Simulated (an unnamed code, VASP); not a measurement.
# Cross-check of ZrSe2 between VASP and the unnamed code, part 2 of 2

Aim: how closely do two programs agree when they are given the same cell, functional and k mesh? The cell is taken from a series of VASP runs on this material, whose earlier steps may have relaxed, scaled or displaced it; both programs get it as it stands.

VASP 6.6.1 and the unnamed code.

So far. Step 2 (VASP: band structure, HSE06): The run ends at a pressure of -0.35 GPa, with forces up to 0.31 eV/Å.

**3. The unnamed code: band structure, HSE06**

Level of this step: the unnamed code beside VASP: Kohn-Sham DFT, plane waves, HSE06 (unnamed code).

The unnamed code runs on its default PAW (the set named soft_2) files.

The same cell, functional, mesh and smearing now go to the unnamed code, which takes its cutoff from its data sets.

Contents of input.yaml:

```yaml
crystal:
  lattice:
    - [3.798, 0.0, 0.0]
    - [-1.899, 3.289164, 0.0]
    - [0.0, 0.0, 6.192]
  atoms:
    - { symbol: Zr, position: [0.0, 0.0, 0.0] }
    - { symbol: Se, position: [0.333333, 0.666667, 0.2546983659] }
    - { symbol: Se, position: [0.666667, 0.333333, 0.7453016341] }
hamiltonian:
  xc: { exchange: pbe, correlation: pbe, exx: { coeff: 0.25, omega: 0.2 } }
  pseudopotentials: { kind: paw }
kpoints:
  mp_grid: { grid: [4, 4, 4] }
  band_path:
    path:
      - [0.0, 0.0, 0.0]
      - [0.42857, 0.0, 0.0]
      - [0.40476, 0.19048, 0.0]
      - [0.19048, 0.19048, 0.0]
      - [0.0, 0.0, 0.07143]
      - [0.0, 0.0, 0.5]
      - [0.42857, 0.0, 0.5]
      - [0.5, 0.0, 0.5]
      - [0.38095, 0.2381, 0.5]
      - [0.19048, 0.19048, 0.5]
      - [0.5, 0.0, 0.35714]
      - [0.33333, 0.33333, 0.0]
      - [0.33333, 0.33333, 0.5]
    npoints: 1
scf:
  occupations: { method: gaussian, width: 0.02 }
  n_extra_bands: 7
output:
  forces: true
  stress: true
  eigenvalues: true
```

Launch:

```console
$ dft run input.yaml --threads 4 --pin off --max-ram 9216MiB --backend cpu --events-out ev --progress --plain --runs-dir out
```

Numbers of over 12 decimals in the logs are rounded to 6 here.

What it wrote:

```text
Warning: the atoms were moved onto the symmetric positions of the space group found under crystal.symmetry.tolerance 1.0e-5 (fractional; no operation is sought that the atoms, as they stand in a round, miss by more than twice it, and no atom is moved by as much as it), and the run uses the moved positions. Before a round's move an operation carried an atom to 3.80e-6 Å from where it should land, the largest such dist [...]
Warning: output.stress: scf.convergence.dr2_threshold = 1e-7 eV (the SCF's general default) is looser than the 3e-10 eV advised for a printed stress (1e-10 eV for each atom of the cell: 3). What an SCF threshold leaves in a stress goes as its square root, and in the free energy as the threshold itself, and one threshold admits the most on a small cell: [figures from the program's tests cut] Set scf.convergence.dr2_threshold to 3e-10 eV or tighter. The threshold is an SCF's pass mark: one that does not reach it within its budget of iterations ends unconverged, or closes short of it on a stop that the run arms, and scf.convergence.dr2_threshold's page says what that costs each kind of run
Warning: output.stress: scf.exx.energy_threshold = 1e-6 eV is looser than the 3e-8 eV advised for a stress under a hybrid functional (1e-8 eV for each atom of the cell: 3). Every SCF of the exchange loop can meet its threshold on dr2 while the loop round them stops early: no threshold on dr2 bounds what that leaves in the stress. Set scf.exx.energy_threshold to 3e-8 eV or tighter. The threshold is the loop's pass mark: a loop that does not reach it within its budget of cycles ends unconverged, and scf.exx.energy_threshold's page has the law
scf.n_extra_bands = 7 over 22 filled bands (N_el = 44.0): the run solves 29 bands
Engine: dft, x86_64-unknown-linux-gnu
Pseudopotentials: kind: paw
Pseudopotential: Zr, paw, valence charge 12, recommended cutoff 420 eV (normal), Zr.paw
Pseudopotential: Se, paw, valence charge 16, recommended cutoff 420 eV (normal), Se.paw
Functional definition: unnamed
  parameter a_1 = 0.25
  parameter omega_1 = 0.2/angstrom
  exchange = pbe_x + (-a_1)*pbe_x_sr(omega_1) + a_1*exact_x_sr(omega_1)
  correlation = pbe_c
Crystal: 3 atoms, lattice volume = 77.352 Å³
Basis set: ecut = 420 eV, 1521 PW (Γ), exchange–correlation on 54×54×90 points (8 copies of the dense FFT grid, shifted against one another)
Bands: 29, of which v1, the nominal top of the filled ones, is band 22 counted from 1 (21 counted from 0)
Symmetry: 12 space group operations
Space group: P-3m1 (ITA 164), of the structure as read, at distance tolerance 4.3e-5 Å
k-points: 13 of 64
Non-local potential: Zr, projectors of the file, l = 0: 3, l = 1: 2, l = 2: 2, l = 3: 2
Non-local potential: Se, projectors of the file, l = 0: 2, l = 1: 2, l = 2: 3, l = 3: 1
PAW form: soft (Blöchl's): semilocal exchange-correlation on the pseudo side does not see the compensation charge
PAW frozen core: Zr, regenerated for the run's functional, and the local potential with it (the file was generated under x = pbe(κ = 0.804, μ = 0.219515), c = pbe(β = 0.066725))
PAW frozen core: Se, regenerated for the run's functional, and the local potential with it (the file was generated under x = pbe(κ = 0.804, μ = 0.219515), c = pbe(β = 0.066725))
PAW one-centre angular grid: Zr, 590 points (default); XC on 64 Gauss nodes
PAW one-centre angular grid: Se, 590 points (default); XC on 64 Gauss nodes
Initial density: superposition of atomic densities (neutral atoms: chi_scale 0, normalization atom), corrected by the library's trained network
Initial wavefunctions: pseudopotential atomic-orbital guess
Functional: x = pbe(κ = 0.804, μ = 0.219515), c = pbe(β = 0.066725), warm-up for x = pbe(κ = 0.804, μ = 0.219515) + 0.25 (exact − pbe) at short range (hse, ω = 0.2 Å⁻¹), c = pbe(β = 0.066725)
SCF iter   1: F=—  HF=-15125.945350 eV  |F-HF|=—  |Δ(HF+E_count)|=         —  Δρ=2.80e-3  dr2=1.26e-2  ethr=1.77e-3  ⟨swp⟩=7.4  Hψ=1453  notcnv=0
preconditioner: auto → none  [insulator: Δε(μ)=0.312 eV  Ē_g=8.946 eV  σ=0.020 eV  W_gap=1.00  n_scr=22 (ndim 8)  ℏωp=16.9 eV  f_vac=0.059  D(μ)=0.00/eV (n_scr^D=0)]
SCF iter   2: F=—  HF=-15125.946516 eV  |F-HF|=—  |Δ(HF+E_count)|=   1.17e-3  Δρ=2.55e-3  dr2=1.76e-2  ethr=2.87e-5  ⟨swp⟩=4.2  Hψ=1050  notcnv=0
iter 3 solved again at ethr=2.74e-6 eV; its pass at ethr=2.87e-5 eV (dr2=1.21e-3 eV) is discarded
SCF iter   3: F=—  HF=-15125.943605 eV  |F-HF|=—  |Δ(HF+E_count)|=   2.91e-3  Δρ=6.87e-4  dr2=1.22e-3  ethr=2.74e-6  ⟨swp⟩=2.2  Hψ=1588  notcnv=0
SCF iter   4: F=—  HF=-15125.943467 eV  |F-HF|=—  |Δ(HF+E_count)|=   1.38e-4  Δρ=2.56e-4  dr2=5.10e-5  ethr=2.74e-6  ⟨swp⟩=3.0  Hψ=734  notcnv=0
SCF iter   5: F=-15125.943500 eV  HF=-15125.943499 eV  |F-HF|=1.09e-6  |Δ(HF+E_count)|=   3.23e-5  Δρ=6.49e-5  dr2=1.67e-6  ethr=1.16e-7  ⟨swp⟩=3.2  Hψ=754  notcnv=0
SCF 1 stopped early in 5 iterations: F = -15125.943500 eV  dr2 = 1.67e-6
  greatest PAW one-centre occupation: 1.000 electrons in one spin orbital (limit 2), on the Se atom at site 2 (counted from 0), in its partial waves of l = 2
Initial density: handed on by an earlier stage of this run
Initial wavefunctions: those handed on with the density
[...]
SCF iter   3: F=—  HF=-15131.558085 eV  |F-HF|=—  |Δ(HF+E_count)|=   5.72e-2  Δρ=2.09e-3  dr2=4.48e-3  ethr=3.79e-8  ⟨swp⟩=6.0  Hψ=1788  notcnv=0
SCF iter   4: F=—  HF=-15131.570809 eV  |F-HF|=—  |Δ(HF+E_count)|=   1.27e-2  Δρ=1.35e-3  dr2=1.38e-3  ethr=3.79e-8  ⟨swp⟩=5.0  Hψ=1445  notcnv=0
[...]
SCF iter   6: F=—  HF=-15131.570683 eV  |F-HF|=—  |Δ(HF+E_count)|=   2.21e-4  Δρ=1.47e-4  dr2=1.81e-5  ethr=3.79e-8  ⟨swp⟩=4.8  Hψ=942  notcnv=0
SCF iter   7: F=-15131.570680 eV  HF=-15131.570680 eV  |F-HF|=9.11e-8  |Δ(HF+E_count)|=   3.23e-6  Δρ=1.91e-5  dr2=3.00e-6  ethr=3.48e-8  ⟨swp⟩=3.0  Hψ=710  notcnv=0
SCF 2 stopped early in 7 iterations: F = -15131.570680 eV  dr2 = 3.00e-6
  Residual-converged pass: ⟨swp⟩=4.0  Hψ=1021  notcnv=0  max |occ|·‖R‖ = 6.3e-6 eV (tolerance 6.7e-6 eV)  dr2=3.01e-6  dr2_onsite=2.18e-8  max |Δocc| = 2.6e-246
hybrid outer 1: dexx = +1.592e-2 eV, tail = 1.21e-4 eV
Exchange kernel: α = 0.2500, screened, ω = 0.2000 Å⁻¹, Wigner–Seitz truncation, v(0) = 1108.9122 eV·Å³, q-mesh 4×4×4, nearest image of the exchange supercell L = 15.19 Å, pair-density grid 18×18×27, without the augmentation charges, whose exchange is taken in its separable form by FFT convolution over the k-point mesh (sized by the pseudopotential files, 24×24×45 at the most), smooth part of the exact exchange by density-matrix convolution
Frozen-core exchange: fock
SCF iter   1: F=—  HF=-15131.571004 eV  |F-HF|=—  |Δ(HF+E_count)|=         —  Δρ=5.11e-5  dr2=1.09e-6  ethr=1.37e-6  ⟨swp⟩=3.5  Hψ=782  notcnv=0
preconditioner: auto → none  [insulator: Δε(μ)=0.941 eV  Ē_g=10.307 eV  σ=0.020 eV  W_gap=1.00  n_scr=22 (ndim 8)  ℏωp=16.9 eV  f_vac=0.061  D(μ)=0.00/eV (n_scr^D=0)]
SCF iter   2: F=—  HF=-15131.571006 eV  |F-HF|=—  |Δ(HF+E_count)|=   1.40e-6  Δρ=2.66e-5  dr2=4.81e-7  ethr=2.18e-9  ⟨swp⟩=4.0  Hψ=1129  notcnv=0
SCF iter   3: F=—  HF=-15131.571005 eV  |F-HF|=—  |Δ(HF+E_count)|=   8.77e-8  Δρ=1.11e-5  dr2=1.65e-7  ethr=8.00e-10  ⟨swp⟩=3.0  Hψ=685  notcnv=0
SCF iter   4: F=—  HF=-15131.571006 eV  |F-HF|=—  |Δ(HF+E_count)|=   7.26e-7  Δρ=6.62e-6  dr2=3.80e-8  ethr=8.44e-11  ⟨swp⟩=4.1  Hψ=1249  notcnv=0
SCF iter   5: F=—  HF=-15131.571006 eV  |F-HF|=—  |Δ(HF+E_count)|=   9.44e-9  Δρ=1.10e-6  dr2=2.39e-9  ethr=6.99e-11  ⟨swp⟩=3.0  Hψ=714  notcnv=0
SCF iter   6: F=-15131.571006 eV  HF=-15131.571006 eV  |F-HF|=2.95e-10  |Δ(HF+E_count)|=   1.17e-8  Δρ=8.64e-7  dr2=5.03e-10  ethr=1.33e-12  ⟨swp⟩=4.2  Hψ=1070  notcnv=0
SCF 3 converged in 6 iterations: F = -15131.571006 eV  dr2 = 5.03e-10
  Residual-converged pass: ⟨swp⟩=2.5  Hψ=669  notcnv=0  max |occ|·‖R‖ = 4.8e-7 eV (tolerance 4.9e-7 eV)  dr2=5.03e-10  dr2_onsite=1.64e-10  max |Δocc| = 6.0e-249
hybrid outer 2: dexx = +1.004e-6 eV, tail = 3.07e-8 eV, Δε = 1.31e-3 eV (about 4.22e-5 eV left of the loop's levels), ΔF = 1.53e-2 eV/Å (tail 2.29e-3)
Exchange kernel: α = 0.2500, screened, ω = 0.2000 Å⁻¹, Wigner–Seitz truncation, v(0) = 1108.9122 eV·Å³, q-mesh 4×4×4, nearest image of the exchange supercell L = 15.19 Å, pair-density grid 18×18×27, without the augmentation charges, whose exchange is taken in its separable form by FFT convolution over the k-point mesh (sized by the pseudopotential files, 24×24×45 at the most), smooth part of the exact exchange by density-matrix convolution
Frozen-core exchange: fock
SCF iter   1: F=—  HF=-15131.571006 eV  |F-HF|=—  |Δ(HF+E_count)|=         —  Δρ=1.94e-6  dr2=1.92e-9  ethr=3.49e-10  ⟨swp⟩=5.7  Hψ=905  notcnv=0
SCF iter   2: F=-15131.571006 eV  HF=-15131.571006 eV  |F-HF|=7.28e-11  |Δ(HF+E_count)|=  1.56e-10  Δρ=4.66e-7  dr2=1.69e-10  ethr=3.07e-12  ⟨swp⟩=4.0  Hψ=1046  notcnv=0
SCF 4 converged in 2 iterations: F = -15131.571006 eV  dr2 = 1.69e-10
  Residual-converged pass: ⟨swp⟩=3.0  Hψ=705  notcnv=0  max |occ|·‖R‖ = 4.8e-7 eV (tolerance 4.9e-7 eV)  dr2=1.70e-10  dr2_onsite=5.44e-11  max |Δocc| = 3.9e-251
hybrid outer 3: dexx = +4.802e-10 eV, tail = 4.57e-10 eV, Δε = 4.12e-5 eV (about 8.48e-6 eV left of the loop's levels), ΔF = 6.50e-5 eV/Å (tail 2.33e-4)
NSCF: frozen V_eff on 13 k-points
hybrid SCF converged: 3 outer / 15 inner (+5 warm-up), last move |dexx| = 4.80e-10 eV, tail = 4.57e-10 eV
Stability not checked: this state was not tested for a lower state beside it, because the functional holds exact exchange (a hybrid, or Hartree-Fock), whose exchange loop this test does not read (fock_operator; see scf.lower_state_search)
Free energy (F): -15131.571006 eV
Frozen-core exchange: fock
Harris-Foulkes:  -15131.571006 eV  (|F-HF|=7.28e-11)
Internal energy: -15131.571006 eV  (E = F + TS)
E sigma→0 (E₀):  -15131.571006 eV
Fermi energy:    8.800350 eV
--- Per-component energies (eV) ---
  E_band       = -1018.060670
  E_kinetic    = 567.475902
  E_local      = -5837.346899  (includes V_loc(G=0)·N_el)
  E_nonlocal   = -1116.976522
  E_hartree    = 2757.459321
  E_xc         = -297.498184
  E_vxc        = -309.871760  (∫ρ·V_xc dr)
  E_exx        = -168.681773  (= α·E_x^exact, valence–valence)
  E_paw        = -6681.218704  (= ΣΔE_a)
  E_vpaw       = 501.104472  (= ΣTr[D̂ρ^β])
  E_aug_tail   = -0.001170  (compensation charges beyond the density's cutoff)
  E_ewald      = -4352.246563
  E_core_change = -2.536416  (= ΣΔE_core)
  E_smearing   = -0.000000  (= −TS)
  E_closure    = 0.000000  (closes the sum)
  Σ components = -15131.571006   (vs F -15131.571006, Δ=-1.82e-12)
--- Forces (eV/Å), atoms counted from 1 ---
  atom   1  Zr     0.00000000    -0.00000000     0.00000000
  atom   2  Se    -0.00000000    -0.00000000    -0.28968709
  atom   3  Se     0.00000000     0.00000000     0.28968709
  max |Σ_I F_I| component: 5.24e-31 eV/Å
--- Stress (GPa, compression-positive) ---
       -0.119589       0.000000      -0.000000
       -0.000000      -0.119589       0.000000
       -0.000000       0.000000      -0.323636
  P = ⅓ Tr σ = -0.1876 GPa (-1.876 kbar)
--- Band table (eV; the first three rows and the last of 13) ---
  k-point 0: bands = [... 18 lower, 5.3358, 8.2508, 8.2508, 8.3302, 10.1072, 10.1072, 10.6060, 13.3171, ... 3 higher]
  k-point 1: bands = [... 18 lower, 5.3647, 7.2261, 8.1512, 8.1512, 10.0920, 10.0920, 10.9082, 13.5374, ... 3 higher]
  k-point 2: bands = [... 18 lower, 5.3949, 6.0093, 8.0543, 8.0543, 10.0761, 10.0761, 11.0300, 13.7734, ... 3 higher]
  k-point 12: bands = [... 18 lower, 5.4118, 5.5707, 6.0610, 6.5466, 10.6607, 10.8918, 11.9244, 13.2394, ... 3 higher]
```

Elapsed: 47 s, on 4 threads of Intel Xeon at 2.60GHz (Ice Lake), shared host; peak memory 1.3 GiB; 2.8 min of CPU time.

Reading the cycles: dr2 is the Hartree energy of the density residual (eV), the measure of convergence; HF is the Harris–Foulkes estimate of the energy, which meets the free energy F at convergence.

**4. Side by side**

Known differences besides the potentials themselves: exact exchange at q = 0 is treated differently, which shows on coarse meshes; VASP keeps PBE cores, the unnamed code makes them for the functional; the data sets hold 44 valence electrons in the unnamed code (default PAW (the set named soft_2) files) and 24 in VASP; the cutoff is 420 eV in the unnamed code and 400 eV in VASP; VASP takes a coarser grid for exact exchange (PRECFOCK = Fast). Total energies have different zeros and are not compared.

Both answers:

```csv
quantity,unnamed code,VASP,difference
pressure (GPa),-0.19,-0.35,+0.16
gap over the path points (eV),0.941,0.952,-0.011
```

Forces (eV/Å; atoms numbered as in POSCAR):

```csv
atom,"unnamed code x, y, z","VASP x, y, z"
Zr1,"0.000, 0.000, 0.000","0.000, 0.000, 0.000"
Se2,"0.000, 0.000, -0.290","0.000, 0.000, -0.306"
Se3,"0.000, 0.000, 0.290","0.000, 0.000, 0.306"
```

Levels at points of the path, from each program's valence-band top (eV; 4 filled, then empty):

```csv
k (reciprocal lattice),unnamed code,VASP
0.000 0.000 0.000,-2.99 -0.08 -0.08 0.00 1.78 1.78 2.28,-2.99 -0.08 -0.08 0.00 1.78 1.78 2.29
0.429 0.000 0.000,-3.12 -2.77 -2.20 -1.55 1.17 3.36 3.77,-3.11 -2.76 -2.19 -1.55 1.18 3.37 3.77
0.405 0.190 0.000,-2.95 -2.75 -2.74 -2.05 2.17 3.36 3.51,-2.94 -2.74 -2.73 -2.04 2.18 3.37 3.51
0.190 0.190 0.000,-3.61 -2.74 -2.29 -1.11 2.03 2.83 3.63,-3.60 -2.73 -2.28 -1.11 2.04 2.84 3.63
0.000 0.000 0.071,-2.99 -0.12 -0.09 -0.09 1.78 1.78 2.32,-2.99 -0.12 -0.09 -0.09 1.78 1.78 2.33
0.000 0.000 0.500,-2.94 -2.32 -0.28 -0.28 1.75 1.75 2.70,-2.93 -2.31 -0.28 -0.28 1.75 1.75 2.71
0.429 0.000 0.500,-2.96 -2.72 -1.22 -1.21 1.00 3.38 3.71,-2.96 -2.71 -1.22 -1.21 1.01 3.39 3.72
0.500 0.000 0.500,-2.99 -2.84 -1.20 -1.14 0.94 3.40 3.79,-2.99 -2.84 -1.20 -1.14 0.95 3.41 3.80
0.381 0.238 0.500,-3.22 -2.86 -2.36 -1.91 2.16 3.19 3.24,-3.21 -2.85 -2.35 -1.91 2.17 3.19 3.24
0.190 0.190 0.500,-2.73 -2.29 -2.28 -1.30 2.25 2.36 3.66,-2.72 -2.29 -2.28 -1.30 2.25 2.37 3.66
```

The forces differ by 7.9 meV/Å r.m.s., which is 5.4 % of the r.m.s. force of 0.14 eV/Å (both taken over all components). Among the levels compared at these points, filled levels agree within 8 meV and empty ones within 11 meV.

**5. Results**

- difference in gap over the path points (band structure, HSE06): -0.011 eV
- r.m.s. force difference (band structure, HSE06): 7.9 meV/Å

What this shows: The r.m.s. force difference is 7.9 meV/Å (band structure, HSE06), within the 12 meV/Å picked in this series as the mark of a large difference. How closely two codes agree says nothing of how well the functional describes the real material.

[Lines on the potential files, build, host, timing and source positions are cut from VASP's logs without a mark.]

[Logs are printed without paths, hosts, clocks, repeated set-up lines and the standing remarks that a program may print on its own settings, such as how far it seeks lower states.]

[Hosts, paths, dates, database ids (printed as entryN), source tags and the programs' standing remarks are cut or masked in the printed files.]
